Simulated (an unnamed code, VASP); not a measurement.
# Cross-check of ZnIn2S4 between VASP and the unnamed code, part 2 of 2

One calculation is typed for both programs; each brings its own data sets. How far apart do they land? The cell is taken from a series of runs on this material, whose earlier steps may have relaxed, scaled, displaced or heated it; both programs get it as it stands.

VASP 6.6.1 and the unnamed code.

So far. Step 2 (VASP: single point, HSE06): The run ends at a pressure of 1.33 GPa, with forces up to 0.21 eV/Å.

## 3. The unnamed code: single point, HSE06

Level of this step: the unnamed code beside VASP: Kohn-Sham DFT, plane waves, HSE06 (unnamed code).

The unnamed code runs on its default PAW (the set named soft_2) files.

The same cell, functional and mesh now go to the unnamed code, which takes its cutoff from its data sets.

Input file input.yaml:

```yaml
crystal:
  lattice:
    - [0.0, 5.295, 5.295]
    - [5.295, 0.0, 5.295]
    - [5.295, 5.295, 0.0]
  atoms:
    - { symbol: Zn, position: [0.5, 0.5, 0.5] }
    - { symbol: Zn, position: [0.75, 0.75, 0.75] }
    - { symbol: In, position: [0.125, 0.125, 0.125] }
    - { symbol: In, position: [0.625, 0.125, 0.125] }
    - { symbol: In, position: [0.125, 0.125, 0.625] }
    - { symbol: In, position: [0.125, 0.625, 0.125] }
    - { symbol: S, position: [0.3710358026, 0.3710358026, 0.3710358026] }
    - { symbol: S, position: [0.3631074077, 0.8789641974, 0.8789641974] }
    - { symbol: S, position: [0.3710358026, 0.3710358026, 0.8868925923] }
    - { symbol: S, position: [0.8789641974, 0.3631074077, 0.8789641974] }
    - { symbol: S, position: [0.8868925923, 0.3710358026, 0.3710358026] }
    - { symbol: S, position: [0.8789641974, 0.8789641974, 0.8789641974] }
    - { symbol: S, position: [0.3710358026, 0.8868925923, 0.3710358026] }
    - { symbol: S, position: [0.8789641974, 0.8789641974, 0.3631074077] }
kpoints:
  mp_grid: { grid: [2, 2, 2] }
  band_path:
    path:
      - [0.0, 0.0, 0.0]
      - [0.5, 0.0, 0.5]
      - [0.625, 0.25, 0.625]
      - [0.375, 0.375, 0.75]
      - [0.5, 0.5, 0.5]
      - [0.5, 0.25, 0.75]
      - [0.3, 0.3, 0.6]
    npoints: 1
hamiltonian:
  xc: hse06
scf:
  occupations: { method: fixed }
  n_extra_bands: 8
output:
  eigenvalues: true
```

The run is started by

```bash
> dft run input.yaml --threads 3 --pin off --max-ram 92160MiB --backend cuda --events-out ev --progress --plain --runs-dir out --devices 1 --max-vram 13GiB
```

Numbers of over 12 decimals in the logs are rounded to 6 here.

The log of the run:

```text
scf.n_extra_bands = 8 over 62 filled bands (N_el = 124.0): the run solves 70 bands
GPUs: using 1 of 1 available (devices: 1).
Engine: dft, x86_64-unknown-linux-gnu
Pseudopotentials: kind: paw
Pseudopotential: Zn, paw, valence charge 12, recommended cutoff 420 eV (normal), Zn.paw
Pseudopotential: In, paw, valence charge 13, recommended cutoff 420 eV (normal), In.paw
Pseudopotential: S, paw, valence charge 6, recommended cutoff 420 eV (normal), S.paw
Functional definition: HSE06
  parameter a = 0.25
  parameter omega = 0.11/bohr
  exchange = pbe_x - a*pbe_x_sr(omega) + a*exact_x_sr(omega)
  correlation = pbe_c
davidson cushion auto → on  (no smearing: the cushion is to keep the highest requested band from converging to the state above it; pin scf.eigensolver.cushion to override)
device memory: the entry about to start is reckoned to put 4.5 GiB on a device that reports 54.5 GiB free (of which the cap on the GPU budget leaves the run 13.0 GiB)
GPU FFT provider: cuFFT
GPU libraries: cuBLAS 13.8.2, cuFFT 12.4.0, cuSOLVER 12.3.4
Crystal: 14 atoms, lattice volume = 296.912 Å³
Basis set: ecut = 420 eV, 5817 PW (Γ)
Bands: 70, of which v1, the nominal top of the filled ones, is band 62 counted from 1 (61 counted from 0)
Symmetry: 48 space group operations
Space group: Fd-3m (ITA 227), of the structure as read, at distance tolerance 6.7e-5 Å
k-points: 3 of 8
Non-local potential: Zn, projectors of the file, l = 0: 2, l = 1: 2, l = 2: 3, l = 3: 1
Non-local potential: In, projectors of the file, l = 0: 2, l = 1: 2, l = 2: 2, l = 3: 2
Non-local potential: S, projectors of the file, l = 0: 2, l = 1: 2, l = 2: 2
PAW form: soft (Blöchl's): semilocal exchange-correlation on the pseudo side does not see the compensation charge
PAW frozen core: Zn, regenerated for the run's functional, and the local potential with it (the file was generated under x = pbe(κ = 0.804, μ = 0.219515), c = pbe(β = 0.066725))
PAW frozen core: In, regenerated for the run's functional, and the local potential with it (the file was generated under x = pbe(κ = 0.804, μ = 0.219515), c = pbe(β = 0.066725))
PAW frozen core: S, regenerated for the run's functional, and the local potential with it (the file was generated under x = pbe(κ = 0.804, μ = 0.219515), c = pbe(β = 0.066725))
PAW one-centre angular grid: Zn, 590 points (default); XC on 64 Gauss nodes
PAW one-centre angular grid: In, 590 points (default); XC on 64 Gauss nodes
PAW one-centre angular grid: S, 110 points (default); XC on 64 Gauss nodes
Initial density: superposition of atomic densities (neutral atoms: chi_scale 0, normalization atom), corrected by the library's trained network
Initial wavefunctions: pseudopotential atomic-orbital guess
GPU buffer pool allocated for 157464 grid points (all kernels)
GPU transforms: local potential and band sums: pruned to the plane-wave sphere, on 50×54×54
Functional: x = pbe(κ = 0.804, μ = 0.219515), c = pbe(β = 0.066725), warm-up for x = pbe(κ = 0.804, μ = 0.219515) + 0.25 (exact − pbe) at short range (hse, ω = 0.207870 Å⁻¹), c = pbe(β = 0.066725); HSE06 as pw.x's `hse` composes it (authors' and Libxc's form: `xc: wpbeh`)
SCF iter   1: F=—  HF=-36254.038238 eV  |F-HF|=—  |Δ(HF+E_count)|=         —  Δρ=1.72e-3  dr2=6.65e-3  ethr=1.77e-3  ⟨swp⟩=11.0  Hψ=1040  notcnv=0
preconditioner: auto → none  [insulator: Δε(μ)=1.403 eV  Ē_g=11.618 eV  n_scr=58 (ndim 8)  ℏωp=24.0 eV  f_vac=0.023]
SCF iter   2: F=—  HF=-36254.051750 eV  |F-HF|=—  |Δ(HF+E_count)|=   1.35e-2  Δρ=7.59e-4  dr2=1.42e-3  ethr=5.37e-6  ⟨swp⟩=7.3  Hψ=921  notcnv=0  defer=3
SCF iter   3: F=—  HF=-36254.051673 eV  |F-HF|=—  |Δ(HF+E_count)|=   7.72e-5  Δρ=3.75e-4  dr2=2.26e-4  ethr=1.15e-6  ⟨swp⟩=4.7  Hψ=572  notcnv=0  defer=1
SCF iter   4: F=-36254.051886 eV  HF=-36254.051974 eV  |F-HF|=8.73e-5  |Δ(HF+E_count)|=   3.01e-4  Δρ=1.26e-4  dr2=1.34e-4  ethr=1.82e-7  ⟨swp⟩=4.0  Hψ=599  notcnv=0
SCF 1 stopped early in 4 iterations: F = -36254.051886 eV  dr2 = 1.34e-4
  greatest PAW one-centre occupation: 0.985 electrons in one spin orbital (limit 2), on the In atom at site 3 (counted from 0), in its partial waves of l = 2
device memory: the entry about to start is reckoned to put 5.2 GiB (of the 5.3 GiB reckoned in all, the device holds 0.1 GiB already) on a device that reports 55.0 GiB free (of which the cap on the GPU budget leaves the run 12.9 GiB)
GPU FFT provider: cuFFT
GPU libraries: cuBLAS 13.8.2, cuFFT 12.4.0, cuSOLVER 12.3.4
Initial density: handed on by an earlier stage of this run
Initial wavefunctions: those handed on with the density
GPU buffer pool allocated for 157464 grid points (all kernels)
GPU transforms: local potential and band sums: pruned to the plane-wave sphere, on 50×54×54
Functional: x = pbe(κ = 0.804, μ = 0.219515) + 0.25 (exact − pbe) at short range (hse, ω = 0.207870 Å⁻¹), c = pbe(β = 0.066725); HSE06 as pw.x's `hse` composes it (authors' and Libxc's form: `xc: wpbeh`)
Exchange kernel: α = 0.2500, screened, ω = 0.2079 Å⁻¹, Wigner–Seitz truncation, v(0) = 1015.8245 eV·Å³, q-mesh 2×2×2, nearest image of the exchange supercell L = 14.98 Å, pair-density grid 32×32×32, without the augmentation charges, whose exchange is taken in its separable form by FFT convolution over the k-point mesh (sized by the pseudopotential files, 45×45×45 at the most), smooth part of the exact exchange by density-matrix convolution in up to 2.06 GiB of GPU memory as planned if the GPU has room (build and FFT work areas not counted)
Frozen-core exchange: fock
SCF iter   1: F=—  HF=-36275.117926 eV  |F-HF|=—  |Δ(HF+E_count)|=         —  Δρ=1.23e-2  dr2=2.49e-1  ethr=1.08e-6  ⟨swp⟩=8.3  Hψ=1309  notcnv=0
preconditioner: auto → none  [insulator: Δε(μ)=2.451 eV  Ē_g=13.709 eV  n_scr=58 (ndim 8)  ℏωp=24.0 eV  f_vac=0.024]
SCF iter   2: F=—  HF=-36275.055732 eV  |F-HF|=—  |Δ(HF+E_count)|=   6.22e-2  Δρ=2.74e-3  dr2=3.71e-2  ethr=1.08e-6  ⟨swp⟩=6.0  Hψ=914  notcnv=0
SCF iter   3: F=—  HF=-36275.095265 eV  |F-HF|=—  |Δ(HF+E_count)|=   3.95e-2  Δρ=3.27e-3  dr2=1.82e-2  ethr=1.08e-6  ⟨swp⟩=5.3  Hψ=941  notcnv=0
SCF iter   4: F=—  HF=-36275.092193 eV  |F-HF|=—  |Δ(HF+E_count)|=   3.07e-3  Δρ=1.28e-3  dr2=2.62e-3  ethr=1.08e-6  ⟨swp⟩=4.0  Hψ=701  notcnv=0
SCF iter   5: F=—  HF=-36275.095315 eV  |F-HF|=—  |Δ(HF+E_count)|=   3.12e-3  Δρ=6.17e-4  dr2=8.63e-4  ethr=1.08e-6  ⟨swp⟩=4.0  Hψ=548  notcnv=0
iter 6 solved again at ethr=2.85e-8 eV; its pass at ethr=6.75e-7 eV (dr2=3.53e-5 eV) is discarded
SCF iter   6: F=-36275.094962 eV  HF=-36275.094996 eV  |F-HF|=3.33e-5  |Δ(HF+E_count)|=   3.20e-4  Δρ=5.44e-5  dr2=6.10e-5  ethr=2.85e-8  ⟨swp⟩=3.3  Hψ=1090  notcnv=0
SCF 2 stopped early in 6 iterations: F = -36275.094962 eV  dr2 = 6.10e-5
  greatest PAW one-centre occupation: 0.987 electrons in one spin orbital (limit 2), on the In atom at site 4 (counted from 0), in its partial waves of l = 2
hybrid outer 1: dexx = +6.400e-2 eV, tail = 2.02e-4 eV
GPU FFT provider: cuFFT
GPU libraries: cuBLAS 13.8.2, cuFFT 12.4.0, cuSOLVER 12.3.4
GPU buffer pool allocated for 157464 grid points (all kernels)
GPU transforms: local potential and band sums: pruned to the plane-wave sphere, on 50×54×54
Exchange kernel: α = 0.2500, screened, ω = 0.2079 Å⁻¹, Wigner–Seitz truncation, v(0) = 1015.8245 eV·Å³, q-mesh 2×2×2, nearest image of the exchange supercell L = 14.98 Å, pair-density grid 32×32×32, without the augmentation charges, whose exchange is taken in its separable form by FFT convolution over the k-point mesh (sized by the pseudopotential files, 45×45×45 at the most), smooth part of the exact exchange by density-matrix convolution in up to 2.06 GiB of GPU memory as planned if the GPU has room (build and FFT work areas not counted)
Frozen-core exchange: fock
SCF iter   1: F=—  HF=-36275.092498 eV  |F-HF|=—  |Δ(HF+E_count)|=         —  Δρ=7.67e-5  dr2=1.15e-5  ethr=8.13e-7  ⟨swp⟩=2.7  Hψ=474  notcnv=0
preconditioner: auto → none  [insulator: Δε(μ)=2.523 eV  Ē_g=13.650 eV  n_scr=58 (ndim 8)  ℏωp=24.0 eV  f_vac=0.026]
iter 2 solved again at ethr=4.10e-10 eV; its pass at ethr=7.42e-9 eV (dr2=5.09e-7 eV) is discarded
SCF iter   2: F=—  HF=-36275.092500 eV  |F-HF|=—  |Δ(HF+E_count)|=   1.55e-6  Δρ=1.73e-5  dr2=1.19e-6  ethr=4.10e-10  ⟨swp⟩=2.7  Hψ=1246  notcnv=0
SCF iter   3: F=—  HF=-36275.092504 eV  |F-HF|=—  |Δ(HF+E_count)|=   4.66e-6  Δρ=1.46e-5  dr2=1.04e-6  ethr=4.10e-10  ⟨swp⟩=4.7  Hψ=755  notcnv=0
SCF iter   4: F=-36275.092504 eV  HF=-36275.092504 eV  |F-HF|=2.36e-8  |Δ(HF+E_count)|=   2.62e-7  Δρ=4.45e-6  dr2=6.04e-8  ethr=4.10e-10  ⟨swp⟩=4.7  Hψ=597  notcnv=0
SCF 3 converged in 4 iterations: F = -36275.092504 eV  dr2 = 6.04e-8
hybrid outer 2: dexx = +4.711e-6 eV, tail = 1.71e-7 eV, Δε = 5.08e-3 eV (about 1.83e-4 eV left of the loop's levels)
device memory: the entry about to start is reckoned to put 1.6 GiB on a device that reports 55.5 GiB free (of which the cap on the GPU budget leaves the run 13.0 GiB)
NSCF: frozen V_eff on 7 k-points
hybrid SCF converged: 2 outer / 10 inner (+4 warm-up), last move |dexx| = 4.71e-6 eV, tail = 1.71e-7 eV
Stability not checked: this state was not tested for a lower state beside it, because the functional holds exact exchange (a hybrid, or Hartree-Fock), whose exchange loop this test does not read (fock_operator; see scf.lower_state_search)
Free energy (F): -36275.092504 eV
Frozen-core exchange: fock
Harris-Foulkes:  -36275.092504 eV  (|F-HF|=2.36e-8)
Internal energy: -36275.092504 eV  (E = F + TS)
E sigma→0 (E₀):  -36275.092504 eV
Fermi energy:    6.039820 eV
--- Per-component energies (eV) ---
  E_band       = -340.588422
  E_kinetic    = 2097.507324
  E_local      = -9925.185593  (includes V_loc(G=0)·N_el)
  E_nonlocal   = 2945.138165
  E_hartree    = 4025.597918
  E_xc         = -1522.019365
  E_vxc        = -959.740845  (∫ρ·V_xc dr)
  E_exx        = -304.967171  (= α·E_x^exact, valence–valence)
  E_paw        = -25211.135593  (= ΣΔE_a)
  E_vpaw       = -1939.572095  (= ΣTr[D̂ρ^β])
  E_aug_tail   = -0.000596  (compensation charges beyond the density's cutoff)
  E_ewald      = -8382.607051
  E_core_change = 2.579460  (= ΣΔE_core)
  E_smearing   = -0.000000  (= −TS)
  E_closure    = -0.000000  (closes the sum)
  Σ components = -36275.092504   (vs F -36275.092504, Δ=0.00e0)
--- Band table (eV) ---
  k-point 0: bands = [... 58 lower, 5.9358, 5.9671, 5.9671, 5.9671, 8.5634, 8.7430, 8.7430, 8.7430, ... 4 higher]
  k-point 1: bands = [... 58 lower, 5.5845, 5.5845, 6.0398, 6.0398, 9.7226, 10.0895, 10.0895, 10.4773, ... 4 higher]
  k-point 2: bands = [... 58 lower, 5.5023, 5.5023, 5.9182, 5.9182, 10.4798, 10.4798, 10.7974, 10.7974, ... 4 higher]
```

Run time: 39 s. Hardware: 1 × NVIDIA H100 80GB HBM3 (shared by up to 6 runs) with 3 threads of AMD EPYC 7R13 (Zen 3), shared host; peak memory 1.4 GiB.

## 4. Differences

Known differences besides the potentials themselves: exact exchange at q = 0 is treated differently, which shows on coarse meshes; VASP keeps PBE cores, the unnamed code makes them for the functional; fixed occupations in the unnamed code, narrow Gaussian smearing in VASP; the cutoff is 420 eV in the unnamed code and 400 eV in VASP; VASP takes a coarser grid for exact exchange (PRECFOCK = Fast). Total energies have different zeros and are not compared.

The two programs side by side:

| quantity | unnamed code | VASP | difference |
| --- | --- | --- | --- |
| gap on the k mesh (eV) | 2.524 | 2.518 | +0.005 |

A gap on the mesh is an upper bound, since the band edges may lie between its points.

## 5. Results

```yaml
difference_in_gap_on_the_k_mesh_single_point_hse06: 0.0053 eV
```

What this shows: The difference in gap on the k mesh is 0.0053 eV (single point, HSE06), within the 0.08 eV picked in this series as the mark of a large difference. How closely two codes agree says nothing of how well the functional describes the real material.

[Lines on the potential files, build, host, timing and source positions are cut from VASP's logs without a mark.]

[Logs are printed without paths, hosts, clocks, repeated set-up lines and the standing remarks that a program may print on its own settings, such as how far it seeks lower states.]

[Hosts, paths, dates, database ids (printed as entryN), source tags and the programs' standing remarks are cut or masked in the printed files.]

[VASP runs that did not converge can be left out without a line of their own.]
